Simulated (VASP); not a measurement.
# SnPt (P6_3/mmc) in VASP: notebook

SnPt is run at these levels: PBEsol; tasks: single point.

All numbers are computed with VASP 6.6.1; they aren't measurements. Logs are shortened: lines on timing, memory, paths and dates and some standing lists are left out, and cuts for length are marked.

## 1. The cell of the first run

Symmetry: P6_3/mmc, No. 194, hexagonal system. Conventional cell: a = 4.173 Å, b = 4.173 Å, c = 5.536 Å, α = 90.00°, β = 90.00°, γ = 120.00°. Within 3.7 Å of Sn (site symmetry -6m2) lie 6 Pt at 2.78 Å and 6 Sn at 3.67 Å. Within 3.6 Å of Pt (site symmetry -3m) lie 2 Pt at 2.77 Å and 6 Sn at 2.78 Å.

## 2. Single point, PBEsol

The input, INCAR:

```
PREC     = Accurate       # precision mode
ENCUT    = 520            # plane-wave cutoff, eV
EDIFF    = 1E-6           # SCF threshold, eV
ISMEAR   = 1              # smearing method
SIGMA    = 0.05           # smearing width, eV
LREAL    = F              # projectors in reciprocal space
LASPH    = T              # aspherical terms in the spheres
NELM     = 80             # most SCF steps
ALGO     = Normal         # electronic algorithm
ISIF     = 2              # what is computed and relaxed
LWAVE    = F              # write WAVECAR
LCHARG   = F              # write CHGCAR
GGA      = PS             # functional
NBANDS   = 32             # bands
```

The input, KPOINTS:

```
Automatic mesh
0
Gamma
  7 7 4
```

The input, POSCAR:

```
SnPt
1.0
    4.1730546258      0.0000000000      0.0000000000
   -2.0865273129      3.6139717334      0.0000000000
    0.0000000000      0.0000000000      5.5355497371
Sn Pt
2 2
Direct
    0.3333333333      0.6666666667      0.2500000000
    0.6666666667      0.3333333333      0.7500000000
    0.0000000000      0.0000000000      0.0000000000
    0.0000000000      0.0000000000      0.5000000000
```

Potentials or basis: VASP PAW PBE potentials, release 64 (Sn_d, Pt).

Run with:

```console
cat potpaw_PBE.64/Sn_d/POTCAR potpaw_PBE.64/Pt/POTCAR > POTCAR
mpirun -np 1 vasp_std > vasp.out
```

OUTCAR:

```text
PREC = Accurate
   ENCUT = 520
   EDIFF = 1E-6
   ISMEAR = 1
   LREAL = F
   LASPH = T
   NELM = 80
   ISIF = 2
   GGA = PS

 ion  position               nearest neighbor table
   1  0.333  0.667  0.250-   3 2.78   4 2.78   3 2.78   4 2.78   3 2.78   4 2.78   2 3.67   2 3.67
                             2 3.67   2 3.67   2 3.67   2 3.67
   2  0.667  0.333  0.750-   3 2.78   4 2.78   3 2.78   4 2.78   3 2.78   4 2.78   1 3.67   1 3.67
                             1 3.67   1 3.67   1 3.67   1 3.67
   3  0.000  0.000  0.000-   4 2.77   4 2.77   1 2.78   2 2.78   2 2.78   1 2.78   2 2.78   1 2.78

   4  0.000  0.000  0.500-   3 2.77   3 2.77   1 2.78   2 2.78   2 2.78   1 2.78   2 2.78   1 2.78

  LATTYP: Found a hexagonal cell.
 ALAT       =     4.1730546258
 C/A-ratio  =     1.3264982689

  Lattice vectors:

 A1 = (   4.1730546258,   0.0000000000,   0.0000000000)
 A2 = (  -2.0865273129,   3.6139717334,   0.0000000000)
 A3 = (   0.0000000000,   0.0000000000,   5.5355497371)

Analysis of symmetry for initial positions (statically):
=====================================================================
 Subroutine PRICEL returns:
 Original cell was already a primitive cell.

 Routine SETGRP: Setting up the symmetry group for a
 hexagonal supercell.

 Subroutine GETGRP returns: Found 24 space group operations
 (whereof 12 operations were pure point group operations)
 out of a pool of 24 trial point group operations.

The static configuration has the point symmetry D_3d.
 The point group associated with its full space group is D_6h.

Analysis of symmetry for dynamics (positions and initial velocities):
=====================================================================
 Subroutine PRICEL returns:
 Original cell was already a primitive cell.

 Routine SETGRP: Setting up the symmetry group for a
 hexagonal supercell.

 Subroutine GETGRP returns: Found 24 space group operations
 (whereof 12 operations were pure point group operations)
 out of a pool of 24 trial point group operations.

The dynamic configuration has the point symmetry D_3d.
 The point group associated with its full space group is D_6h.

 Subroutine INISYM returns: Found 24 space group operations
 (whereof 12 operations are pure point group operations),
 and found     1 'primitive' translations

----------------------------------------------------------------------------------------

                                     Primitive cell

[... 93 lines left out ...]
   EDIFF  = 0.1E-05   stopping-criterion for ELM
   LREAL  =      F    real-space projection
   EDIFFG = 0.1E-04   stopping-criterion for IOM
   NSW    =      0    number of steps for IOM
   IBRION =     -1    ionic relax: 0-MD 1-quasi-New 2-CG
   NFREE  =      0    steps in history (QN), initial steepest desc. (CG)
   ISIF   =      2    stress and relaxation
   ISYM   =      2    0-nonsym 1-usesym 2-fastsym
   POTIM  = 0.5000    time-step for ionic-motion
   TEBEG  =    0.0;   TEEND  =   0.0 temperature during run
   PSTRESS=    0.0 pullay stress
   NELECT =      48.0000    total number of electrons
   NUPDOWN=      -1.0000    fix difference up-down
   EMIN   =  10.00;   EMAX   =-10.00  energy-range for DOS
   EFERMI =   0.00;   METHOD = LEGACY
   ISMEAR =     1;   SIGMA  =   0.05  broadening in eV -4-tet -1-fermi 0-gaus
   EFERMI_NEDOS =   21; number of points for ismear=-14 and -15
   IALGO  =     38    algorithm
   IMIX   =      4    mixing-type and parameters
     AMIX     =   0.40;   BMIX     =  1.00
     AMIX_MAG =   1.60;   BMIX_MAG =  1.00
  volume/ion in A,a.u.               =      20.87       140.84
  Fermi-wavevector in a.u.,A,eV,Ry     =   1.361305  2.572493 25.213648  1.853151
  Thomas-Fermi vector in A             =   2.487892
   LORBIT       =      0    0 simple, 1 ext, 2 COOP (PROOUT), +10 PAW based schemes
   GGA     = PS    functional components
   LHFCALC =     F    Hartree Fock is set to
   AEXX    =    0.0000 exact exchange contribution
   IVDW    =     0    specifies the selected vdW correction
   LEPSILON=     F    determine dielectric tensor
   LRPA    =     F    only Hartree local field effects (RPA)
 non-spin polarized calculation
 Methfessel and Paxton  Order N= 1 SIGMA  =   0.05
  energy-cutoff  :      520.00
  volume of cell :       83.48
 maximum number of plane-waves:      2272
 NGX is ok and might be reduce to    32
   NGX = 15   NGY = 15   NGZ = 21

 number of electron      47.9999999 magnetization

 Free energy of the ion-electron system (eV)
  ---------------------------------------------------
  ext. energy  EPLUGINS =         0.00000000
  ---------------------------------------------------
  free energy    TOTEN  =       -24.72549323 eV

  energy without entropy =      -24.72505752  energy(sigma->0) =      -24.72534799

 E-fermi :   9.0259     XC(G=0): -11.6132

 val. band max:        9.0043245174   @ k =   0.1429   0.1429   0.0000
 cond. band min:       9.0409462784   @ k =   0.4286   0.0000   0.2500
 fundamental gap:      0.0366217610
 Fermi energy:         9.0258740379

 k-point     1 :       0.0000    0.0000    0.0000
  band No.  band energies     occupation
      1     -12.3785      2.00000
      2     -12.3785      2.00000
      3     -12.3317      2.00000
      4     -12.3317      2.00000
      5     -12.3308      2.00000
      6     -12.3187      2.00000
[... 829 lines left out ...]
     31      17.0233      0.00000
     32      17.0233      0.00000

------------------------ aborting loop because EDIFF is reached ----------------------------------------

  FORCE on cell =-STRESS in cart. coord.  units (eV):
  Direction    XX          YY          ZZ          XY          YZ          ZX
  --------------------------------------------------------------------------------------
  -------------------------------------------------------------------------------------
  Total       -2.8628661     -2.8628668     -3.4864266      0.0000000      0.0000000      0.0000000
  in kB      -54.9429591    -54.9429718    -66.9100779      0.0000000      0.0000000      0.0000000
  external PRESSURE =     -58.9320029 kB  Pullay stress =       0.0000000 kB

 VOLUME and BASIS-vectors are now :
 -----------------------------------------------------------------------------
  energy-cutoff  :      520.00
  volume of cell :       83.48
      direct lattice vectors                 reciprocal lattice vectors
     4.173054626  0.000000000  0.000000000     0.239632617  0.138351940  0.000000000
    -2.086527313  3.613971733  0.000000000     0.000000000  0.276703880  0.000000000
     0.000000000  0.000000000  5.535549737     0.000000000  0.000000000  0.180650531

 POSITION                                       TOTAL-FORCE (eV/Angst)
 -----------------------------------------------------------------------------------
     -0.00000      2.40931      1.38389        -0.000000     -0.000000      0.000000
      2.08653      1.20466      4.15166         0.000000      0.000000      0.000000
      0.00000      0.00000      0.00000        -0.000000     -0.000000      0.000000
      0.00000      0.00000      2.76777        -0.000000     -0.000000      0.000000
 -----------------------------------------------------------------------------------
    total drift:                               -0.000000      0.000000      0.000000

  FREE ENERGIE OF THE ION-ELECTRON SYSTEM (eV)
  ---------------------------------------------------
  free  energy   TOTEN  =       -24.7254932251 eV

  energy  without entropy=      -24.7250575179  energy(sigma->0) =      -24.72534799
```

stdout:

```text
POSCAR found type information on POSCAR SnPt
 POSCAR found :  2 types and       4 ions
 scaLAPACK will be used
 -----------------------------------------------------------------------------
|                                                                             |
|                                                                             |
|     You enforced a specific xc type in the INCAR file but a different       |
|     I HOPE YOU KNOW WHAT YOU ARE DOING!                                     |
|                                                                             |
 -----------------------------------------------------------------------------

 LDA part: xc-table for (Slater+PW92), standard interpolation
 POSCAR, INCAR and KPOINTS ok, starting setup
 FFT: planning ... GRIDC
 FFT: planning ... GRID_SOFT
 FFT: planning ... GRID
 WAVECAR not read
 entering main loop
```

It took 59 s on 1 thread of Intel Xeon 6975P-C, shared host; peak memory 0.23 GiB.

Results:

```
Free energy            : -24.7255 eV
Pressure               : -5.9 GPa
Band gap on the k mesh : zero (bands 24 and 25 overlap by 3.56 eV)
```

Caveat: the cell stands under tension; the PAW data sets were made with another functional, which shifts forces and pressure a little; spin-orbit coupling is left out, which moves the levels of the heavy elements.

## 3. Single point, PBEsol

This run uses another cell than the first one, of 21.40 Å³/atom.

The input, INCAR:

```
ALGO     = Normal         # electronic algorithm
EDIFF    = 1E-6           # SCF threshold, eV
ENCUT    = 520            # plane-wave cutoff, eV
GGA      = PS             # functional
ISIF     = 2              # what is computed and relaxed
ISMEAR   = 1              # smearing method
LASPH    = T              # aspherical terms in the spheres
LCHARG   = T              # write CHGCAR
LELF     = T              # ELF
LREAL    = F              # projectors in reciprocal space
LVHAR    = T            
LWAVE    = F              # write WAVECAR
NBANDS   = 32             # bands
NELM     = 60             # most SCF steps
PREC     = Accurate       # precision mode
SIGMA    = 0.05           # smearing width, eV
```

The input, KPOINTS:

```
k-points
0
Gamma
  7 7 4
```

The input, POSCAR:

```
SnPt
1.0
    4.2079772086      0.0000000000      0.0000000000
   -2.1039886043      3.6442155808      0.0000000000
    0.0000000000      0.0000000000      5.5818744827
Sn Pt
2 2
Direct
    0.3333333333      0.6666666667      0.2500000000
    0.6666666667      0.3333333333      0.7500000000
    0.0000000000      0.0000000000      0.0000000000
    0.0000000000      0.0000000000      0.5000000000
```

Potentials or basis: VASP PAW PBE potentials, release 64 (Sn_d, Pt).

Run with:

```console
cat potpaw_PBE.64/Sn_d/POTCAR potpaw_PBE.64/Pt/POTCAR > POTCAR
mpirun -np 1 vasp_std > vasp.out
```

OUTCAR:

```text
EDIFF = 1E-6
   ENCUT = 520
   GGA = PS
   ISIF = 2
   ISMEAR = 1
   LASPH = T
   LREAL = F
   NELM = 60
   PREC = Accurate

 ion  position               nearest neighbor table
   1  0.333  0.667  0.250-   3 2.80   4 2.80   3 2.80   4 2.80   3 2.80   4 2.80   2 3.70   2 3.70
                             2 3.70   2 3.70   2 3.70   2 3.70
   2  0.667  0.333  0.750-   3 2.80   4 2.80   3 2.80   4 2.80   3 2.80   4 2.80   1 3.70   1 3.70
                             1 3.70   1 3.70   1 3.70   1 3.70
   3  0.000  0.000  0.000-   4 2.79   4 2.79   1 2.80   2 2.80   2 2.80   1 2.80   2 2.80   1 2.80

   4  0.000  0.000  0.500-   3 2.79   3 2.79   1 2.80   2 2.80   2 2.80   1 2.80   2 2.80   1 2.80

  LATTYP: Found a hexagonal cell.
 ALAT       =     4.2079772086
 C/A-ratio  =     1.3264982689

  Lattice vectors:

 A1 = (   4.2079772086,   0.0000000000,   0.0000000000)
 A2 = (  -2.1039886043,   3.6442155808,   0.0000000000)
 A3 = (   0.0000000000,   0.0000000000,   5.5818744827)

Analysis of symmetry for initial positions (statically):
=====================================================================
 Subroutine PRICEL returns:
 Original cell was already a primitive cell.

 Routine SETGRP: Setting up the symmetry group for a
 hexagonal supercell.

 Subroutine GETGRP returns: Found 24 space group operations
 (whereof 12 operations were pure point group operations)
 out of a pool of 24 trial point group operations.

The static configuration has the point symmetry D_3d.
 The point group associated with its full space group is D_6h.

Analysis of symmetry for dynamics (positions and initial velocities):
=====================================================================
 Subroutine PRICEL returns:
 Original cell was already a primitive cell.

 Routine SETGRP: Setting up the symmetry group for a
 hexagonal supercell.

 Subroutine GETGRP returns: Found 24 space group operations
 (whereof 12 operations were pure point group operations)
[... 125 lines left out ...]
     AMIX     =   0.40;   BMIX     =  1.00
     AMIX_MAG =   1.60;   BMIX_MAG =  1.00
  volume/ion in A,a.u.               =      21.40       144.41
  Fermi-wavevector in a.u.,A,eV,Ry     =   1.350007  2.551144 24.796881  1.822519
  Thomas-Fermi vector in A             =   2.477547
   LORBIT       =      0    0 simple, 1 ext, 2 COOP (PROOUT), +10 PAW based schemes
   GGA     = PS    functional components
   LHFCALC =     F    Hartree Fock is set to
   AEXX    =    0.0000 exact exchange contribution
   IVDW    =     0    specifies the selected vdW correction
   LEPSILON=     F    determine dielectric tensor
   LRPA    =     F    only Hartree local field effects (RPA)
 non-spin polarized calculation
 Methfessel and Paxton  Order N= 1 SIGMA  =   0.05
  energy-cutoff  :      520.00
  volume of cell :       85.60
 maximum number of plane-waves:      2336
 NGX is ok and might be reduce to    32
   NGX = 15   NGY = 15   NGZ = 21

 number of electron      48.0000002 magnetization

 Free energy of the ion-electron system (eV)
  ---------------------------------------------------
  ext. energy  EPLUGINS =         0.00000000
  ---------------------------------------------------
  free energy    TOTEN  =       -24.63024712 eV

  energy without entropy =      -24.62982222  energy(sigma->0) =      -24.63010549

 E-fermi :   8.6832     XC(G=0): -11.4818

 val. band max:        8.6577309252   @ k =   0.1429   0.1429   0.0000
 cond. band min:       8.6983591726   @ k =   0.4286   0.0000   0.2500
 fundamental gap:      0.0406282474
 Fermi energy:         8.6831978182

 k-point     1 :       0.0000    0.0000    0.0000
  band No.  band energies     occupation
      1     -12.7148      2.00000
      2     -12.7148      2.00000
      3     -12.6725      2.00000
      4     -12.6694      2.00000
      5     -12.6694      2.00000
      6     -12.6588      2.00000
[... 829 lines left out ...]
     31      16.5313      0.00000
     32      16.5313      0.00000

------------------------ aborting loop because EDIFF is reached ----------------------------------------

  FORCE on cell =-STRESS in cart. coord.  units (eV):
  Direction    XX          YY          ZZ          XY          YZ          ZX
  --------------------------------------------------------------------------------------
  -------------------------------------------------------------------------------------
  Total       -4.3366080     -4.3366090     -5.2345166      0.0000000      0.0000000      0.0000000
  in kB      -81.1714386    -81.1714573    -97.9782446      0.0000000      0.0000000      0.0000000
  external PRESSURE =     -86.7737135 kB  Pullay stress =       0.0000000 kB

 VOLUME and BASIS-vectors are now :
 -----------------------------------------------------------------------------
  energy-cutoff  :      520.00
  volume of cell :       85.60
      direct lattice vectors                 reciprocal lattice vectors
     4.207977209  0.000000000  0.000000000     0.237643873  0.137203738  0.000000000
    -2.103988604  3.644215581  0.000000000     0.000000000  0.274407476  0.000000000
     0.000000000  0.000000000  5.581874483     0.000000000  0.000000000  0.179151287

 POSITION                                       TOTAL-FORCE (eV/Angst)
 -----------------------------------------------------------------------------------
     -0.00000      2.42948      1.39547         0.000000     -0.000000      0.000000
      2.10399      1.21474      4.18641        -0.000000      0.000000      0.000000
      0.00000      0.00000      0.00000        -0.000000      0.000000      0.000000
      0.00000      0.00000      2.79094        -0.000000      0.000000      0.000000
 -----------------------------------------------------------------------------------
    total drift:                               -0.000000      0.000000      0.000000

  FREE ENERGIE OF THE ION-ELECTRON SYSTEM (eV)
  ---------------------------------------------------
  free  energy   TOTEN  =       -24.6302471246 eV

  energy  without entropy=      -24.6298222155  energy(sigma->0) =      -24.63010549
```

OSZICAR:

```text
N       E                     dE             d eps       ncg     rms          rms(c)
DAV:   1     0.475582741637E+03    0.47558E+03   -0.22857E+04  1656   0.217E+03
DAV:   2     0.362347571157E+02   -0.43935E+03   -0.41722E+03  1552   0.593E+02
DAV:   3    -0.230655742131E+02   -0.59300E+02   -0.57359E+02  1768   0.166E+02
DAV:   4    -0.253689174514E+02   -0.23033E+01   -0.22949E+01  1808   0.352E+01
DAV:   5    -0.254410287229E+02   -0.72111E-01   -0.72108E-01  2048   0.650E+00    0.107E+01
DAV:   6    -0.247791009678E+02    0.66193E+00   -0.24220E+00  1728   0.101E+01    0.452E+00
DAV:   7    -0.246626559550E+02    0.11645E+00   -0.22688E-01  1992   0.472E+00    0.267E+00
DAV:   8    -0.246316387668E+02    0.31017E-01   -0.76725E-02  1920   0.209E+00    0.356E-01
DAV:   9    -0.246303873575E+02    0.12514E-02   -0.50437E-03  1920   0.771E-01    0.185E-01
DAV:  10    -0.246302458112E+02    0.14155E-03   -0.11643E-03  2016   0.351E-01    0.364E-02
DAV:  11    -0.246302480256E+02   -0.22144E-05   -0.51729E-05  1744   0.589E-02    0.143E-02
DAV:  12    -0.246302471246E+02    0.90108E-06   -0.86253E-06  2000   0.283E-02
   1 F= -.24630247E+02 E0= -.24630105E+02  d E =-.424909E-03
```

stdout:

```text
POSCAR found type information on POSCAR SnPt
 POSCAR found :  2 types and       4 ions
 scaLAPACK will be used
 -----------------------------------------------------------------------------
|                                                                             |
|                                                                             |
|     You enforced a specific xc type in the INCAR file but a different       |
|     I HOPE YOU KNOW WHAT YOU ARE DOING!                                     |
|                                                                             |
 -----------------------------------------------------------------------------

 LDA part: xc-table for (Slater+PW92), standard interpolation
 POSCAR, INCAR and KPOINTS ok, starting setup
 FFT: planning ... GRIDC
 FFT: planning ... GRID_SOFT
 FFT: planning ... GRID
 WAVECAR not read
 entering main loop
```

Wall time 60 s (1 thread of Intel Xeon 6975P-C, shared host); peak memory 0.23 GiB.

Results:

```yaml
Free_energy: -24.6302 eV
Pressure: -8.7 GPa
Band_gap_on_the_k_mesh: zero (bands 24 and 25 overlap by 3.46 eV)
```

Caveat: the cell stands under tension; the PAW data sets were made with another functional, which shifts forces and pressure a little; spin-orbit coupling is left out, which moves the levels of the heavy elements.
